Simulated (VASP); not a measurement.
# MgO (Fm-3m) in VASP: notebook, part 2 of 2

VASP 6.6.1.

## Step 3: Band structure, PBE0

Contents of POSCAR:

```
MgO                                     
1.0
    0.0000000000      2.1220490059      2.1220490059
    2.1220490059      0.0000000000      2.1220490059
    2.1220490059      2.1220490059     -0.0000000000
  Mg              O             
     1     1
Direct
     1.0000000000000000    1.0000000000000000    0.0000000000000000
     0.5000000000000000    0.5000000000000000    0.5000000000000000
```

Contents of INCAR.step1:

```
SYSTEM = MgO
  PREC = Accurate
  ENCUT = 450
  EDIFF = 1E-5
  ISMEAR = 0
  SIGMA = 0.02
  LREAL = .False.
  LASPH = .True.
  NELM = 120
  ALGO = Normal
  ISIF = 2
  LWAVE = .True.
  LCHARG = .False.
  NBANDS = 11
  KPAR = 2
  GGA = PE
```

Contents of INCAR.step2:

```
SYSTEM = MgO
  PREC = Accurate
  ENCUT = 450
  EDIFF = 1E-6
  ISMEAR = 0
  SIGMA = 0.02
  LREAL = .False.
  LASPH = .True.
  NELM = 120
  ALGO = Normal
  ISIF = 2
  LWAVE = .False.
  LCHARG = .False.
  GGA = PE
  LHFCALC = .True.
  AEXX = 0.25
  PRECFOCK = Fast
  HFRCUT = -1
  NBANDS = 11
  KPAR = 2
  ISTART = 1
```

Contents of KPOINTS:

```
Automatic mesh
0
Gamma
  10 10 10
  0 0 0
```

Contents of KPOINTS_OPT:

```
path GXWKGLUWLK,UX
8
line-mode
reciprocal
 0.0000000000  0.0000000000  0.0000000000  G
 0.5000000000  0.0000000000  0.5000000000  X

 0.5000000000  0.0000000000  0.5000000000  X
 0.5000000000  0.2500000000  0.7500000000  W

 0.5000000000  0.2500000000  0.7500000000  W
 0.3750000000  0.3750000000  0.7500000000  K

 0.3750000000  0.3750000000  0.7500000000  K
 0.0000000000  0.0000000000  0.0000000000  G

 0.0000000000  0.0000000000  0.0000000000  G
 0.5000000000  0.5000000000  0.5000000000  L

 0.5000000000  0.5000000000  0.5000000000  L
 0.6250000000  0.2500000000  0.6250000000  U

 0.6250000000  0.2500000000  0.6250000000  U
 0.5000000000  0.2500000000  0.7500000000  W

 0.5000000000  0.2500000000  0.7500000000  W
 0.5000000000  0.5000000000  0.5000000000  L

 0.5000000000  0.5000000000  0.5000000000  L
 0.3750000000  0.3750000000  0.7500000000  K

 0.6250000000  0.2500000000  0.6250000000  U
 0.5000000000  0.0000000000  0.5000000000  X
```

Potentials or basis: VASP PAW PBE potentials, release 64 (Mg, O).

Launch:

```
> cat potpaw_PBE.64/Mg/POTCAR potpaw_PBE.64/O/POTCAR > POTCAR
> cp INCAR.step1 INCAR
> mpirun -np 2 vasp_std > vasp.out
> cp INCAR.step2 INCAR
> mpirun -np 2 vasp_std > vasp.out
```

OUTCAR:

```text
SYSTEM = MgO
   PREC = Accurate
   ENCUT = 450
   EDIFF = 1E-6
   ISMEAR = 0
   LREAL = .False.
   LASPH = .True.
   NELM = 120
   ISIF = 2
   GGA = PE
   LHFCALC = .True.
   AEXX = 0.25
   PRECFOCK = Fast
   ISTART = 1

 ion  position               nearest neighbor table
   1  0.000  0.000  0.000-   2 2.12   2 2.12   2 2.12   2 2.12   2 2.12   2 2.12
   2  0.500  0.500  0.500-   1 2.12   1 2.12   1 2.12   1 2.12   1 2.12   1 2.12

  LATTYP: Found a face centered cubic cell.
 ALAT       =     4.2440980118

  Lattice vectors:

 A1 = (   0.0000000000,   2.1220490059,   2.1220490059)
 A2 = (   2.1220490059,   0.0000000000,   2.1220490059)
 A3 = (   2.1220490059,   2.1220490059,   0.0000000000)

Analysis of symmetry for initial positions (statically):
=====================================================================
 Subroutine PRICEL returns:
 Original cell was already a primitive cell.

 Routine SETGRP: Setting up the symmetry group for a
 face centered cubic supercell.

 Subroutine GETGRP returns: Found 48 space group operations
 (whereof 48 operations were pure point group operations)
 out of a pool of 48 trial point group operations.
[... 183 lines left out ...]
      2       1.3886      2.00000
      3       1.3886      2.00000
      4       1.3886      2.00000
      5       8.3262      0.00000
      6      19.7793      0.00000
      7      19.7793      0.00000
      8      19.7793      0.00000
      9      23.6104      0.00000
     10      25.5690      0.00000
     11      25.5690      0.00000
[... 309 lines left out ...]
 k-point    24 :       0.4000    0.3000    0.0000
  band No.  band energies     occupation
      1     -16.0916      2.00000
      2      -2.3779      2.00000
      3       0.0004      2.00000
      4       0.2246      2.00000
      5      13.4319      0.00000
      6      14.0544      0.00000
      7      17.5781      0.00000
      8      22.3110      0.00000
      9      22.5346      0.00000
     10      29.0188      0.00000
     11      31.2219      0.00000

 [... further k-points ...]

------------------------ aborting loop because EDIFF is reached ----------------------------------------

  FORCE on cell =-STRESS in cart. coord.  units (eV):
  Direction    XX          YY          ZZ          XY          YZ          ZX
  --------------------------------------------------------------------------------------
  -------------------------------------------------------------------------------------
  Total       -0.7117439     -0.7117439     -0.7117439     -0.0000000      0.0000000      0.0000000
  in kB      -59.6675352    -59.6675352    -59.6675352     -0.0000000      0.0000000      0.0000000
  external PRESSURE =     -59.6675352 kB  Pullay stress =       0.0000000 kB

 VOLUME and BASIS-vectors are now :
 -----------------------------------------------------------------------------
  energy-cutoff  :      450.00
  volume of cell :       19.11
      direct lattice vectors                 reciprocal lattice vectors
     0.000000000  2.122049006  2.122049006    -0.235621326  0.235621326  0.235621326
     2.122049006  0.000000000  2.122049006     0.235621326 -0.235621326  0.235621326
     2.122049006  2.122049006  0.000000000     0.235621326  0.235621326 -0.235621326

 POSITION                                       TOTAL-FORCE (eV/Angst)
 -----------------------------------------------------------------------------------
      0.00000      0.00000      0.00000        -0.000000      0.000000     -0.000000
      2.12205      2.12205      2.12205         0.000000     -0.000000      0.000000
 -----------------------------------------------------------------------------------
    total drift:                               -0.000000     -0.000000      0.000000

  FREE ENERGIE OF THE ION-ELECTRON SYSTEM (eV)
  ---------------------------------------------------
  free  energy   TOTEN  =       -14.7823715669 eV

  energy  without entropy=      -14.7823715669  energy(sigma->0) =      -14.78237157
```

OUTCAR.step1:

```text
SYSTEM = MgO
   PREC = Accurate
   ENCUT = 450
   EDIFF = 1E-5
   ISMEAR = 0
   LREAL = .False.
   LASPH = .True.
[... 559 lines left out ...]
      0.00000      0.00000      0.00000        -0.000000      0.000000     -0.000000
      2.12205      2.12205      2.12205         0.000000     -0.000000      0.000000
 -----------------------------------------------------------------------------------
    total drift:                               -0.000000     -0.000000      0.000000

  FREE ENERGIE OF THE ION-ELECTRON SYSTEM (eV)
  ---------------------------------------------------
  free  energy   TOTEN  =       -11.9167833243 eV

  energy  without entropy=      -11.9167833243  energy(sigma->0) =      -11.91678332
```

OSZICAR.step1:

```text
N       E                     dE             d eps       ncg     rms          rms(c)
DAV:   1     0.726845925510E+01    0.72685E+01   -0.42925E+03  1250   0.572E+02
DAV:   2    -0.131383254722E+02   -0.20407E+02   -0.19912E+02  1219   0.121E+02
DAV:   3    -0.134664659381E+02   -0.32814E+00   -0.32794E+00  1237   0.128E+01
DAV:   4    -0.134671926287E+02   -0.72669E-03   -0.72668E-03  1142   0.704E-01
DAV:   5    -0.134671950382E+02   -0.24095E-05   -0.24095E-05  1211   0.394E-02    0.717E+00
DAV:   6    -0.119353355787E+02    0.15319E+01   -0.88433E+00  1079   0.161E+01    0.225E+00
DAV:   7    -0.119227664286E+02    0.12569E-01   -0.58449E-02  1133   0.208E+00    0.135E+00
DAV:   8    -0.119171922521E+02    0.55742E-02   -0.28904E-02  1085   0.188E+00    0.243E-01
DAV:   9    -0.119167930872E+02    0.39916E-03   -0.61361E-04  1166   0.168E-01    0.136E-01
DAV:  10    -0.119167811971E+02    0.11890E-04   -0.53996E-04  1139   0.164E-01    0.919E-03
DAV:  11    -0.119167833243E+02   -0.21273E-05   -0.27090E-06   633   0.137E-02
   1 F= -.11916783E+02 E0= -.11916783E+02  d E =-.252380E-41
```

Wall time 30 min (2 MPI ranks of Intel Xeon Platinum 8488C (Sapphire Rapids), shared host); peak memory 0.2 GiB.

What came out:

```yaml
Free_energy: -14.7824 eV
Band_gap_on_the_k_mesh: 6.94 eV, direct
Band_gap_along_the_path: 6.94 eV, direct
```

Levels at the corners of the path, in eV from the valence-band top:
| point | band 1 | band 2 | band 3 | band 4 | band 5 | band 6 | band 7 | band 8 | band 9 |
| --- | --- | --- | --- | --- | --- | --- | --- | --- | --- |
| Γ | -18.73 | 0.00 | 0.00 | 0.00 | 6.94 | 18.39 | 18.39 | 18.39 | 22.22 |
| X | -17.17 | -4.32 | -1.45 | -1.45 | 11.57 | 12.36 | 15.88 | 21.80 | 21.80 |
| X | -17.17 | -4.32 | -1.45 | -1.45 | 11.57 | 12.36 | 15.88 | 21.80 | 21.80 |
| W | -17.12 | -3.12 | -3.12 | -1.87 | 14.26 | 14.26 | 14.69 | 18.08 | 24.69 |
| W | -17.12 | -3.12 | -3.12 | -1.87 | 14.26 | 14.26 | 14.69 | 18.08 | 24.69 |
| K | -17.16 | -3.69 | -2.85 | -1.23 | 12.56 | 14.30 | 15.24 | 20.84 | 20.95 |
| K | -17.16 | -3.69 | -2.85 | -1.23 | 12.56 | 14.30 | 15.24 | 20.84 | 20.95 |
| Γ | -18.73 | 0.00 | 0.00 | 0.00 | 6.94 | 18.39 | 18.39 | 18.39 | 22.22 |
| Γ | -18.73 | 0.00 | 0.00 | 0.00 | 6.94 | 18.39 | 18.39 | 18.39 | 22.22 |
| L | -17.44 | -4.86 | -0.69 | -0.69 | 10.26 | 15.37 | 18.85 | 18.85 | 23.45 |
| L | -17.44 | -4.86 | -0.69 | -0.69 | 10.26 | 15.37 | 18.85 | 18.85 | 23.45 |
| U | -17.16 | -3.69 | -2.85 | -1.23 | 12.56 | 14.30 | 15.24 | 20.84 | 20.95 |
| U | -17.16 | -3.69 | -2.85 | -1.23 | 12.56 | 14.30 | 15.24 | 20.84 | 20.95 |
| W | -17.12 | -3.12 | -3.12 | -1.87 | 14.26 | 14.26 | 14.69 | 18.08 | 24.69 |
| W | -17.12 | -3.12 | -3.12 | -1.87 | 14.26 | 14.26 | 14.69 | 18.08 | 24.69 |
| L | -17.44 | -4.86 | -0.69 | -0.69 | 10.26 | 15.37 | 18.85 | 18.85 | 23.45 |
| L | -17.44 | -4.86 | -0.69 | -0.69 | 10.26 | 15.37 | 18.85 | 18.85 | 23.45 |
| K | -17.16 | -3.69 | -2.85 | -1.23 | 12.56 | 14.30 | 15.24 | 20.84 | 20.95 |
| U | -17.16 | -3.69 | -2.85 | -1.23 | 12.56 | 14.30 | 15.24 | 20.84 | 20.95 |
| X | -17.17 | -4.32 | -1.45 | -1.45 | 11.57 | 12.36 | 15.88 | 21.80 | 21.80 |

Caveat: the cutoff is under 1.25 times the usual one of these potentials, so pressure, stress and relaxed cells hold a basis-set (Pulay) error; the PAW data sets were made with another functional, which shifts forces and pressure a little.

## Step 4: Band structure, PBE

Contents of INCAR:

```
SYSTEM = MgO
  PREC = Accurate
  ENCUT = 300
  EDIFF = 1E-6
  ISMEAR = 0
  SIGMA = 0.02
  LREAL = .False.
  LASPH = .True.
  NELM = 120
  ALGO = Normal
  ISIF = 2
  LWAVE = .False.
  LCHARG = .False.
  GGA = PE
  NBANDS = 11
  KPAR = 2
```

Contents of KPOINTS:

```
Automatic mesh
0
Gamma
  14 14 14
  0 0 0
```

POSCAR is that of step 3.

Edit KPOINTS_OPT of step 3 so:

```diff
@@ -1,3 +1,3 @@
 path GXWKGLUWLK,UX
-8
+10
 line-mode
```

Launch:

```
> cat potpaw_PBE.64/Mg/POTCAR potpaw_PBE.64/O/POTCAR > POTCAR
> mpirun -np 2 vasp_std > vasp.out
```

Run time: 5.7 s. Hardware: 2 MPI ranks of Intel Xeon Platinum 8488C (Sapphire Rapids), shared host; peak memory 0.11 GiB.

The run converged, but a check on its numbers failed (symmetry, net force, bounds or a known fault of this set-up), so they aren't taken as properties of the crystal.

Caveat: the cutoff lies under the usual one of these potentials, so the numbers hold a large basis-set error; the pressure on the cell as given is tens of GPa.

## Step 5: Band structure, PBE

Edit INCAR of step 4 so:

```diff
@@ -2,3 +2,3 @@
   PREC = Accurate
-  ENCUT = 300
+  ENCUT = 600
   EDIFF = 1E-6
```

KPOINTS is that of step 4.

POSCAR is that of step 4.

KPOINTS_OPT is that of step 4.

Launch:

```
> cat potpaw_PBE.64/Mg/POTCAR potpaw_PBE.64/O/POTCAR > POTCAR
> mpirun -np 2 vasp_std > vasp.out
```

Run time: 9 s. Hardware: 2 MPI ranks of Intel Xeon Platinum 8488C (Sapphire Rapids), shared host; peak memory 0.16 GiB.

It converged, with:

| Item | Value |
| --- | --- |
| Free energy | -11.9149 eV |
| Pressure | 0.0 GPa |
| Band gap on the k mesh | 4.51 eV, direct |
| Band gap along the path | 4.51 eV, direct |

Levels at the corners of the path, in eV from the valence-band top:
| point | band 1 | band 2 | band 3 | band 4 | band 5 | band 6 | band 7 | band 8 |
| --- | --- | --- | --- | --- | --- | --- | --- | --- |
| Γ | -17.15 | 0.00 | 0.00 | 0.00 | 4.51 | 15.67 | 15.67 | 15.67 |
| X | -15.67 | -3.99 | -1.32 | -1.32 | 9.09 | 9.73 | 12.86 | 18.63 |
| X | -15.67 | -3.99 | -1.32 | -1.32 | 9.09 | 9.73 | 12.86 | 18.63 |
| W | -15.62 | -2.88 | -2.88 | -1.73 | 11.49 | 11.49 | 11.89 | 15.21 |
| W | -15.62 | -2.88 | -2.88 | -1.73 | 11.49 | 11.49 | 11.89 | 15.21 |
| K | -15.66 | -3.41 | -2.65 | -1.11 | 9.98 | 11.52 | 12.32 | 17.81 |
| K | -15.66 | -3.41 | -2.65 | -1.11 | 9.98 | 11.52 | 12.32 | 17.81 |
| Γ | -17.15 | 0.00 | 0.00 | 0.00 | 4.51 | 15.67 | 15.67 | 15.67 |
| Γ | -17.15 | 0.00 | 0.00 | 0.00 | 4.51 | 15.67 | 15.67 | 15.67 |
| L | -15.92 | -4.52 | -0.63 | -0.63 | 7.75 | 12.35 | 16.08 | 16.08 |
| L | -15.92 | -4.52 | -0.63 | -0.63 | 7.75 | 12.35 | 16.08 | 16.08 |
| U | -15.66 | -3.41 | -2.65 | -1.11 | 9.98 | 11.52 | 12.32 | 17.81 |
| U | -15.66 | -3.41 | -2.65 | -1.11 | 9.98 | 11.52 | 12.32 | 17.81 |
| W | -15.62 | -2.88 | -2.88 | -1.73 | 11.49 | 11.49 | 11.89 | 15.21 |
| W | -15.62 | -2.88 | -2.88 | -1.73 | 11.49 | 11.49 | 11.89 | 15.21 |
| L | -15.92 | -4.52 | -0.63 | -0.63 | 7.75 | 12.35 | 16.08 | 16.08 |
| L | -15.92 | -4.52 | -0.63 | -0.63 | 7.75 | 12.35 | 16.08 | 16.08 |
| K | -15.66 | -3.41 | -2.65 | -1.11 | 9.98 | 11.52 | 12.32 | 17.81 |
| U | -15.66 | -3.41 | -2.65 | -1.11 | 9.98 | 11.52 | 12.32 | 17.81 |
| X | -15.67 | -3.99 | -1.32 | -1.32 | 9.09 | 9.73 | 12.86 | 18.63 |

## Step 6: The runs side by side

```tsv
level	k mesh	cutoff (eV)	grid for exact exchange (PRECFOCK)	screening parameter	exchange at q = 0	gap on the mesh (eV)
HSE06	10 × 10 × 10	450	Fast	0.2 1/A	-	6.22
PBE0	10 × 10 × 10	450	Fast	-	truncated	6.94
PBE	14 × 14 × 14	600	-	-	-	4.51
```

Alike in all rows: task band structure; potentials or basis VASP PAW PBE potentials, release 64 (Mg, O); no spin polarisation; cell as given; smearing gaussian 0.02 eV.

On the cell as given the gap runs from 4.51 eV (PBE) to 6.94 eV (PBE0); the meshes differ, which moves gaps too.

Caveats: the cutoff is under 1.25 times the usual one of these potentials, so pressure, stress and relaxed cells hold a basis-set (Pulay) error (some runs); the PAW data sets were made with another functional, which shifts forces and pressure a little (some runs).

Total energies depend on the potentials used, so only differences within one code and one set of settings carry meaning.

## Step 7: Against experiment

Step 2. Measured gap of MgO: 7.83 eV (quoted in “Electronic structure of alkaline earth and post-transition metal oxides”, 2009, arxiv:0908.1581). This calculation gives 6.22 eV (-1.61 eV). The value is that of HSE06, without temperature or zero-point motion. The cell is a database's relaxed one, not the measured one, which moves gaps too.

Step 3. A measured gap of MgO is 7.83 eV (quoted in “Electronic structure of alkaline earth and post-transition metal oxides”, 2009, arxiv:0908.1581); the calculated 6.94 eV misses it by -0.89 eV. The value is that of PBE0, without temperature or zero-point motion. The cell is a database's relaxed one, not the measured one, which moves gaps too.

Step 5. Against the measured gap of MgO, 7.83 eV (quoted in “Electronic structure of alkaline earth and post-transition metal oxides”, 2009, arxiv:0908.1581), the calculated 4.51 eV is off by -3.32 eV. The value is that of PBE, without temperature or zero-point motion. Semilocal functionals fall short of measured gaps as a rule. The cell is a database's relaxed one, not the measured one, which moves gaps too.
